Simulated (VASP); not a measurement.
# Ti2O: X-ray absorption with a core hole, part 3 of 3

Wanted: the near-edge structure of Ti2O. The cell has space group P-3m1. The start is a cell from a database of measured crystal structures.

VASP 6.6.1, plane waves and PAW; the level of theory is named at each step.

Still holding for the runs below: This run has no spin polarisation, although Ti can carry a moment. The k-mesh is coarse for a metal.

So far. Step 3 (K edge, Wyckoff site Ti d, full hole, excited electron …): The smoothed xx curve reaches a tenth of its top at about 4877 eV.

## (4) K edge, Wyckoff site Ti d, no hole

This step: supercell core-hole method, LDA, no hole, no spin polarisation, DFT+U (Ti d 4 eV); plane waves and PAW (Ti_sv, Ti_sv, O) (VASP 6.6.1).

With CLZ = 0 the final states feel no hole, which shows what the hole does. NBANDS covers the range above the edge.

Input file INCAR:

```
SYSTEM = Ti2O
PREC = Accurate
ENCUT = 400
EDIFF = 1E-06
NELM = 100
ISMEAR = 0
SIGMA = 0.05
LREAL = .FALSE.
ALGO = Normal
GGA = CA
NBANDS = 144
LDAU = .TRUE.
LDAUTYPE = 2
LDAUL = 2 2 -1
LDAUU = 4 4 0
LDAUJ = 0 0 0
LDAUPRINT = 1
LASPH = .TRUE.
LMAXMIX = 4
LWAVE = .FALSE.
LCHARG = .FALSE.
KPAR = 4
ICORELEVEL = 2
CLNT = 1
CLN = 1
CLL = 0
CLZ = 0
CH_LSPEC = .TRUE.
CH_NEDOS = 1500
CH_SIGMA = 1
```

Input file POSCAR:

```
Ti2O
1.0
   -2.9194000000      0.0000000000     -4.7130000000
    2.9194000000      0.0000000000     -4.7130000000
    2.9194000000     -5.0565491276      0.0000000000
Ti Ti O
1 7 4
Direct
    0.9727033334      0.3060366666      0.1666666667
    0.4727033334      0.8060366666      0.1666666667
    0.9727033334      0.3060366667      0.6666666667
    0.4727033334      0.8060366667      0.6666666667
    0.0272966667      0.6939633333      0.3333333334
    0.5272966667      0.1939633333      0.3333333334
    0.0272966667      0.6939633333      0.8333333334
    0.5272966667      0.1939633333      0.8333333334
    0.5000000000      0.5000000000      0.5000000000
    0.0000000000      0.0000000000      0.5000000000
    0.5000000000      0.5000000000      0.0000000000
    0.0000000000      0.0000000000      0.0000000000
```

Input file KPOINTS:

```
Automatic mesh
0
Gamma
4 4 3
0 0 0
```

Potentials, in the order of the species: Ti_sv, Ti_sv and O (PBE family, release 64).

Command:

```bash
> mpirun -np 8 vasp_std
```

Output:

```text
[banner, memory and clock lines left out]
running    8 mpi-ranks, on    1 nodes
 distrk:  each k-point on    2 cores,    4 groups
 distr:  one band on    1 cores,    2 groups

 POSCAR found type information on POSCAR TiTiO
 POSCAR found :  3 types and      12 ions
 [... a notice as in an earlier step ...]

 [... a notice as in an earlier step ...]

 LDA part: xc-table for (Slater(with rela. corr.)+CA(PZ))
 , standard interpolation
 [... a notice as in an earlier step ...]

 POSCAR, INCAR and KPOINTS ok, starting setup
 FFT: planning ... GRIDC
 FFT: planning ... GRID_SOFT
 FFT: planning ... GRID
 WAVECAR not read
 entering main loop
       N       E                     dE             d eps       ncg     rms          rms(c)
DAV:   1     0.159772686962E+04    0.15977E+04   -0.35571E+04  7488   0.908E+02
DAV:   2     0.138104279706E+03   -0.14596E+04   -0.13249E+04  7488   0.317E+02
DAV:   3    -0.880849096137E+02   -0.22619E+03   -0.21253E+03  8872   0.123E+02
DAV:   4    -0.109706688529E+03   -0.21622E+02   -0.20533E+02 10560   0.327E+01
DAV:   5    -0.110235898852E+03   -0.52921E+00   -0.52854E+00  8536   0.555E+00    0.368E+01
DAV:   6    -0.909950978752E+02    0.19241E+02   -0.15489E+01 10176   0.291E+01    0.107E+01
DAV:   7    -0.901637993005E+02    0.83130E+00   -0.45681E+00  8736   0.650E+00    0.658E+00
DAV:   8    -0.900236391336E+02    0.14016E+00   -0.44512E-01  9304   0.268E+00    0.276E+00
DAV:   9    -0.900285617391E+02   -0.49226E-02   -0.14730E-01  8832   0.148E+00    0.820E-01
DAV:  10    -0.900344911623E+02   -0.59294E-02   -0.15328E-02  9512   0.429E-01    0.194E-01
DAV:  11    -0.900348626053E+02   -0.37144E-03   -0.21016E-03  9624   0.373E-01    0.162E-01
DAV:  12    -0.900346678528E+02    0.19475E-03   -0.67336E-04  9688   0.205E-01    0.430E-02
DAV:  13    -0.900346683658E+02   -0.51295E-06   -0.22327E-04 10112   0.772E-02    0.318E-02
DAV:  14    -0.900346500286E+02    0.18337E-04   -0.53424E-05  8448   0.482E-02    0.117E-02
DAV:  15    -0.900346512662E+02   -0.12376E-05   -0.72245E-06  8528   0.140E-02    0.613E-03
DAV:  16    -0.900346512419E+02    0.24273E-07   -0.13460E-06  5832   0.856E-03
   1 F= -.90034651E+02 E0= -.90032649E+02  d E =-.400370E-02
 Starting Core_Hole_Spec
 Ending Core_Hole_Spec
```

It took 67 s on 8 MPI ranks of AMD EPYC 7R43, shared host; peak memory 1.8 GiB; 8.8 min of CPU time.

OUTCAR, selected parts (step 4):

```text
 Found     26 irreducible k-points:

   NELECT =     120.0000    total number of electrons

atom =   1  type =  1  l = 2

 onsite density matrix

spin component  1

  0.1968  0.0000  0.0000  0.0162  0.0000
  0.0000  0.1609  0.0011  0.0000  0.0167
  0.0000  0.0011  0.2246  0.0000  0.0003
  0.0162  0.0000  0.0000  0.1601  0.0000
  0.0000  0.0167  0.0003  0.0000  0.1945

spin component  2

 occupancies and eigenvectors

  o =  0.1540  v =  0.0000 -0.9246  0.0132  0.0000  0.3808  0.0000  0.0000  0.0000  0.0000  0.0000      0.0000  0.0000  0.0000  0.0000  0.0000  0.0000  0.0000  0.0000  0.0000  0.0000
  o =  0.1540  v =  0.0000  0.0000  0.0000  0.0000  0.0000  0.0000 -0.9246  0.0132  0.0000  0.3808      0.0000  0.0000  0.0000  0.0000  0.0000  0.0000  0.0000  0.0000  0.0000  0.0000
  o =  0.1540  v =  0.0000  0.0000  0.0000  0.0000  0.0000 -0.3542  0.0000  0.0000  0.9352  0.0000      0.0000  0.0000  0.0000  0.0000  0.0000  0.0000  0.0000  0.0000  0.0000  0.0000
  o =  0.1540  v = -0.3542  0.0000  0.0000  0.9352  0.0000  0.0000  0.0000  0.0000  0.0000  0.0000      0.0000  0.0000  0.0000  0.0000  0.0000  0.0000  0.0000  0.0000  0.0000  0.0000
  o =  0.2014  v =  0.0000  0.3802 -0.0303  0.0000  0.9244  0.0000  0.0000  0.0000  0.0000  0.0000      0.0000  0.0000  0.0000  0.0000  0.0000  0.0000  0.0000  0.0000  0.0000  0.0000
  o =  0.2014  v =  0.0000  0.0000  0.0000  0.0000  0.0000  0.0000  0.3802 -0.0303  0.0000  0.9244      0.0000  0.0000  0.0000  0.0000  0.0000  0.0000  0.0000  0.0000  0.0000  0.0000
  o =  0.2030  v = -0.9352  0.0000  0.0000 -0.3542  0.0000  0.0000  0.0000  0.0000  0.0000  0.0000      0.0000  0.0000  0.0000  0.0000  0.0000  0.0000  0.0000  0.0000  0.0000  0.0000
  o =  0.2030  v =  0.0000  0.0000  0.0000  0.0000  0.0000 -0.9352  0.0000  0.0000 -0.3542  0.0000      0.0000  0.0000  0.0000  0.0000  0.0000  0.0000  0.0000  0.0000  0.0000  0.0000
  o =  0.2247  v =  0.0000 -0.0237 -0.9995  0.0000 -0.0230  0.0000  0.0000  0.0000  0.0000  0.0000      0.0000  0.0000  0.0000  0.0000  0.0000  0.0000  0.0000  0.0000  0.0000  0.0000
  o =  0.2247  v =  0.0000  0.0000  0.0000  0.0000  0.0000  0.0000 -0.0237 -0.9995  0.0000 -0.0230      0.0000  0.0000  0.0000  0.0000  0.0000  0.0000  0.0000  0.0000  0.0000  0.0000

atom =   2  type =  2  l = 2

 onsite density matrix

spin component  1

  0.1968  0.0000  0.0000  0.0162  0.0000
  0.0000  0.1609  0.0011  0.0000  0.0167
  0.0000  0.0011  0.2246  0.0000  0.0003
  0.0162  0.0000  0.0000  0.1602  0.0000
  0.0000  0.0167  0.0003  0.0000  0.1945

spin component  2

 occupancies and eigenvectors

atom =   3  type =  2  l = 2

 onsite density matrix

spin component  1

  0.1968 -0.0000  0.0000  0.0162 -0.0000
 -0.0000  0.1609  0.0011 -0.0000  0.0167
  0.0000  0.0011  0.2246  0.0000  0.0003
  0.0162 -0.0000  0.0000  0.1601 -0.0000
 -0.0000  0.0167  0.0003 -0.0000  0.1945

spin component  2

 occupancies and eigenvectors

  o =  0.1540  v = -0.0005 -0.9246  0.0132  0.0014  0.3808  0.0000  0.0000  0.0000  0.0000  0.0000      0.0000  0.0000  0.0000  0.0000  0.0000  0.0000  0.0000  0.0000  0.0000  0.0000
  o =  0.1540  v =  0.0000  0.0000  0.0000  0.0000  0.0000 -0.0005 -0.9246  0.0132  0.0014  0.3808      0.0000  0.0000  0.0000  0.0000  0.0000  0.0000  0.0000  0.0000  0.0000  0.0000
  o =  0.1540  v = -0.3542  0.0013 -0.0000  0.9352 -0.0006  0.0000  0.0000  0.0000  0.0000  0.0000      0.0000  0.0000  0.0000  0.0000  0.0000  0.0000  0.0000  0.0000  0.0000  0.0000
  o =  0.1540  v =  0.0000  0.0000  0.0000  0.0000  0.0000 -0.3542  0.0013 -0.0000  0.9352 -0.0006      0.0000  0.0000  0.0000  0.0000  0.0000  0.0000  0.0000  0.0000  0.0000  0.0000
  o =  0.2014  v =  0.0000  0.0000  0.0000  0.0000  0.0000  0.0001  0.3802 -0.0303  0.0000  0.9244      0.0000  0.0000  0.0000  0.0000  0.0000  0.0000  0.0000  0.0000  0.0000  0.0000
  o =  0.2014  v =  0.0001  0.3802 -0.0303  0.0000  0.9244  0.0000  0.0000  0.0000  0.0000  0.0000      0.0000  0.0000  0.0000  0.0000  0.0000  0.0000  0.0000  0.0000  0.0000  0.0000
  o =  0.2030  v =  0.0000  0.0000  0.0000  0.0000  0.0000 -0.9352  0.0000  0.0000 -0.3542  0.0001      0.0000  0.0000  0.0000  0.0000  0.0000  0.0000  0.0000  0.0000  0.0000  0.0000
  o =  0.2030  v = -0.9352  0.0000  0.0000 -0.3542  0.0001  0.0000  0.0000  0.0000  0.0000  0.0000      0.0000  0.0000  0.0000  0.0000  0.0000  0.0000  0.0000  0.0000  0.0000  0.0000
  o =  0.2247  v =  0.0000  0.0000  0.0000  0.0000  0.0000  0.0000  0.0237  0.9995  0.0000  0.0230      0.0000  0.0000  0.0000  0.0000  0.0000  0.0000  0.0000  0.0000  0.0000  0.0000
  o =  0.2247  v =  0.0000  0.0237  0.9995  0.0000  0.0230  0.0000  0.0000  0.0000  0.0000  0.0000      0.0000  0.0000  0.0000  0.0000  0.0000  0.0000  0.0000  0.0000  0.0000  0.0000

atom =   4  type =  2  l = 2

 onsite density matrix

spin component  1

  0.1968  0.0000 -0.0000  0.0162  0.0000
  0.0000  0.1609  0.0011  0.0000  0.0167
 -0.0000  0.0011  0.2246 -0.0000  0.0003
  0.0162  0.0000 -0.0000  0.1601  0.0000
  0.0000  0.0167  0.0003  0.0000  0.1945

spin component  2

 occupancies and eigenvectors

  o =  0.1540  v =  0.0005 -0.9246  0.0132 -0.0014  0.3808  0.0000  0.0000  0.0000  0.0000  0.0000      0.0000  0.0000  0.0000  0.0000  0.0000  0.0000  0.0000  0.0000  0.0000  0.0000
[...]
atom =   6  type =  2  l = 2

 onsite density matrix

spin component  1

spin component  2

 occupancies and eigenvectors

  o =  0.1540  v = -0.0013 -0.9246  0.0132  0.0034  0.3807  0.0000  0.0000  0.0000  0.0000  0.0000      0.0000  0.0000  0.0000  0.0000  0.0000  0.0000  0.0000  0.0000  0.0000  0.0000
  o =  0.1540  v =  0.0000  0.0000  0.0000  0.0000  0.0000 -0.0013 -0.9246  0.0132  0.0034  0.3807      0.0000  0.0000  0.0000  0.0000  0.0000  0.0000  0.0000  0.0000  0.0000  0.0000
  o =  0.1540  v = -0.3542  0.0034 -0.0000  0.9352 -0.0014  0.0000  0.0000  0.0000  0.0000  0.0000      0.0000  0.0000  0.0000  0.0000  0.0000  0.0000  0.0000  0.0000  0.0000  0.0000
  o =  0.1540  v =  0.0000  0.0000  0.0000  0.0000  0.0000 -0.3542  0.0034 -0.0000  0.9352 -0.0014      0.0000  0.0000  0.0000  0.0000  0.0000  0.0000  0.0000  0.0000  0.0000  0.0000
  o =  0.2014  v =  0.0000  0.0000  0.0000  0.0000  0.0000  0.0001 -0.3802  0.0303  0.0000 -0.9244      0.0000  0.0000  0.0000  0.0000  0.0000  0.0000  0.0000  0.0000  0.0000  0.0000
  o =  0.2014  v =  0.0001 -0.3802  0.0303  0.0000 -0.9244  0.0000  0.0000  0.0000  0.0000  0.0000      0.0000  0.0000  0.0000  0.0000  0.0000  0.0000  0.0000  0.0000  0.0000  0.0000
  o =  0.2030  v =  0.0000  0.0000  0.0000  0.0000  0.0000 -0.9352 -0.0000 -0.0000 -0.3542 -0.0001      0.0000  0.0000  0.0000  0.0000  0.0000  0.0000  0.0000  0.0000  0.0000  0.0000
  o =  0.2030  v = -0.9352 -0.0000 -0.0000 -0.3542 -0.0001  0.0000  0.0000  0.0000  0.0000  0.0000      0.0000  0.0000  0.0000  0.0000  0.0000  0.0000  0.0000  0.0000  0.0000  0.0000
  o =  0.2247  v =  0.0000  0.0000  0.0000  0.0000  0.0000  0.0000 -0.0237 -0.9995  0.0000 -0.0230      0.0000  0.0000  0.0000  0.0000  0.0000  0.0000  0.0000  0.0000  0.0000  0.0000
  o =  0.2247  v =  0.0000 -0.0237 -0.9995  0.0000 -0.0230  0.0000  0.0000  0.0000  0.0000  0.0000      0.0000  0.0000  0.0000  0.0000  0.0000  0.0000  0.0000  0.0000  0.0000  0.0000

atom =   7  type =  2  l = 2

 onsite density matrix

spin component  1

spin component  2

 occupancies and eigenvectors

atom =   8  type =  2  l = 2

 onsite density matrix

spin component  1

spin component  2

 occupancies and eigenvectors

 the core state eigenenergies are
   1-  1s  -4853.4223  2s   -522.0174  2p   -429.3061
   2-  1s  -4853.4221  2s   -522.0172  2p   -429.3059
   3-  1s  -4853.4220  2s   -522.0171  2p   -429.3058
   4-  1s  -4853.4220  2s   -522.0171  2p   -429.3058
   5-  1s  -4853.4224  2s   -522.0175  2p   -429.3062
   6-  1s  -4853.4224  2s   -522.0175  2p   -429.3062
   7-  1s  -4853.4228  2s   -522.0178  2p   -429.3065
   8-  1s  -4853.4219  2s   -522.0170  2p   -429.3057
   9-  1s   -498.0863
  10-  1s   -498.0863
  11-  1s   -498.0863
  12-  1s   -498.0863

 E-fermi :  10.8315

 k-point     1 :       0.0000    0.0000    0.0000
  band No.  band energies     occupation
    ...
     57      10.0234      2.00000
     58      10.0234      2.00000
     59      10.1726      2.00000
     60      10.2772      2.00000
     61      10.2772      2.00000
     62      11.0192      0.00000
     63      11.2386      0.00000
     64      11.2414      0.00000
     65      11.7133      0.00000
     66      11.7133      0.00000
    ...

 k-point     2 :       0.2500    0.0000    0.0000
  band No.  band energies     occupation
    ...
     56       9.5492      2.00000
     57       9.7655      2.00000
     58       9.7736      2.00000
     59      10.1462      2.00000
     60      10.4317      2.00000
     61      11.0836      0.00000
     62      11.2000      0.00000
     63      11.3687      0.00000
     64      11.3736      0.00000
     65      11.5592      0.00000
    ...

 k-point     3 :       0.5000    0.0000    0.0000
  band No.  band energies     occupation
    ...
     56       9.3050      2.00000
     57       9.6405      2.00000
     58       9.6405      2.00000
     59      10.5881      2.00000
     60      10.5882      2.00000
     61      10.8631      0.37141
     62      10.8632      0.37026
     63      11.4448      0.00000
     64      11.4449      0.00000
     65      11.8135      0.00000
    ...

 k-point     4 :       0.0000    0.2500    0.0000
  band No.  band energies     occupation
    ...
     56       9.4849      2.00000
     57       9.8053      2.00000
     58       9.8464      2.00000
     59       9.8742      2.00000
     60      10.8073      1.50633
     61      10.9520      0.00065
     62      11.2886      0.00000
     63      11.4163      0.00000
     64      11.4316      0.00000
     65      12.0077      0.00000
    ...

  Total        3.7523943      3.1491788      9.0696676      0.0000000      0.0103549      0.0000000
  in kB       43.2059719     36.2604035    104.4303383      0.0000000      0.1192290      0.0000000
  external PRESSURE =      61.2989046 kB  Pullay stress =       0.0000000 kB

 POSITION                                       TOTAL-FORCE (eV/Angst)
 -----------------------------------------------------------------------------------
     -1.45970     -0.84276     -6.02670         0.000000      0.030024      1.418740
      1.45970     -0.84276     -6.02670         0.000000      0.029904      1.419008
      0.00000     -3.37103     -6.02670         0.000106      0.029961      1.418880
      2.91940     -3.37103     -6.02670        -0.000106      0.029961      1.418880
      2.91940     -1.68552     -3.39930         0.000007     -0.029895     -1.418886
     -0.00000     -1.68552     -3.39930        -0.000007     -0.029895     -1.418886
      4.37910     -4.21379     -3.39930        -0.000000     -0.030019     -1.418872
      1.45970     -4.21379     -3.39930        -0.000000     -0.030026     -1.419033
      1.45970     -2.52827     -4.71300        -0.000000     -0.000017      0.000056
      1.45970     -2.52827      0.00000        -0.000000      0.000016      0.000053
      0.00000      0.00000     -4.71300        -0.000026     -0.000008      0.000029
      0.00000      0.00000      0.00000         0.000026     -0.000008      0.000029
 -----------------------------------------------------------------------------------
    total drift:                               -0.000004      0.000035     -0.000420

  FREE ENERGIE OF THE ION-ELECTRON SYSTEM (eV)
  ---------------------------------------------------
  free  energy   TOTEN  =       -90.0346512419 eV

  energy  without entropy=      -90.0306475450  energy(sigma->0) =      -90.03264939

[... 9 parts as in an earlier step ...]

[... 2 further parts left out ...]
```

Numbers from this step:

| Quantity | Value |
| --- | --- |
| free energy (TOTEN) | -90.0347 eV |
| energy at zero smearing | -90.0326 eV |
| Fermi energy | 10.83 eV |
| pressure | 6.130 GPa |

Smoothed further by a Gaussian, to a width of roughly 2 to 2.4 eV in all; heights scale with one over the cell volume; the energy axis is the program's own, and the fall at its high end is where NBANDS ends. Imaginary dielectric function times 10^5 against photon energy; read off at these points:

| photon energy (eV) | xx | yy | zz |
| --- | --- | --- | --- |
| 4874.0 | 7.1e-5 | 7.9e-5 | 7.8e-5 |
| 4876.0 | 0.00535 | 0.00542 | 0.00472 |
| 4878.0 | 0.0271 | 0.0271 | 0.0268 |
| 4880.0 | 0.0475 | 0.0474 | 0.0458 |
| 4882.0 | 0.0787 | 0.0785 | 0.0581 |
| 4884.0 | 0.0918 | 0.0933 | 0.0688 |
| 4886.0 | 0.0872 | 0.0832 | 0.0787 |
| 4888.0 | 0.157 | 0.161 | 0.163 |
| 4889.7 | 0.205 | 0.202 | 0.231 |
| 4890.0 | 0.205 | 0.204 | 0.232 |
| 4892.0 | 0.176 | 0.176 | 0.229 |
| 4894.0 | 0.176 | 0.177 | 0.144 |
| 4896.0 | 0.145 | 0.145 | 0.139 |
| 4898.0 | 0.116 | 0.116 | 0.109 |
| 4900.0 | 0.101 | 0.101 | 0.108 |
| 4902.0 | 0.0700 | 0.0689 | 0.105 |
| 4904.0 | 0.0234 | 0.0243 | 0.0311 |
| 4906.0 | 7.3e-4 | 7.5e-4 | 0.00123 |
| 4908.0 | 1.1e-6 | 1.1e-6 | 2.6e-6 |

The smoothed xx curve reaches a tenth of its top at about 4877 eV.

## (5) Summary

This step: supercell core-hole method, LDA; plane waves and PAW (VASP 6.6.1).

This step runs nothing: it gathers the runs above.

Core-hole runs:

| site | hole | cost (core minutes) |
| --- | --- | --- |
| Ti d | full hole, excited electron kept | 15.87 |
| Ti d | no hole | 8.93 |

## (6) Outcome

| Quantity | Value |
| --- | --- |
| K edge of Ti d, full hole, excited electron kept | xx reaches a tenth of its top at 4877.3 eV on the program's axis; share within the next 5 eV of the next 20 eV: 11 % |
| K edge of Ti d, no hole | xx reaches a tenth of its top at 4877.4 eV on the program's axis; share within the next 5 eV of the next 20 eV: 10 % |

The Ti K edge, for light polarised along x, reaches a tenth of its top at 4877.3 eV on the program's axis. That mark passes over any weaker pre-edge, and only dipole transitions enter. The electron from the core stays in the cell and fills some of the lowest empty states. Whether the program still counts those as final states wasn't checked, so features at and just under the onset are in doubt. Share of the first 20 eV of absorption that lies within 5 eV of the onset: 10 % with no hole and 11 % with full hole, excited electron kept. Measured from each run's own onset, the share hardly changes. One site of the element was run (Wyckoff letter d). With 12 atoms and a 4×4×3 mesh the peak shapes still carry the imprint of the mesh, and the holes are close enough to feel one another. The fall at the high end is where NBANDS ends. The other core electrons stay frozen, so neither the program's energy axis nor the change of TOTEN is an excitation energy; spectra are aligned at the onset when set beside measurement. The given cell is kept, although it stands at +6.0 GPa at LDA and ENCUT = 400 eV, which holds the mismatch of the given cell with this functional and any basis-set error. The atoms weren't relaxed and carry forces of up to 1.4 eV/Å at LDA in the cell without a hole, so the numbers belong to the given coordinates, and a relaxation would change them. Not tabulated here, as repeats of values shown or as unfit to read for their mesh, reference level or band range: core levels (K edge).

[Lines on the potential files, build, host, timing and source positions are cut from VASP's logs without a mark.]

[Logs are printed without paths, hosts, clocks, repeated set-up lines and the standing remarks that a program may print on its own settings, such as how far it seeks lower states.]

[Hosts, paths, dates, database ids (printed as entryN), source tags and the programs' standing remarks are cut or masked in the printed files.]
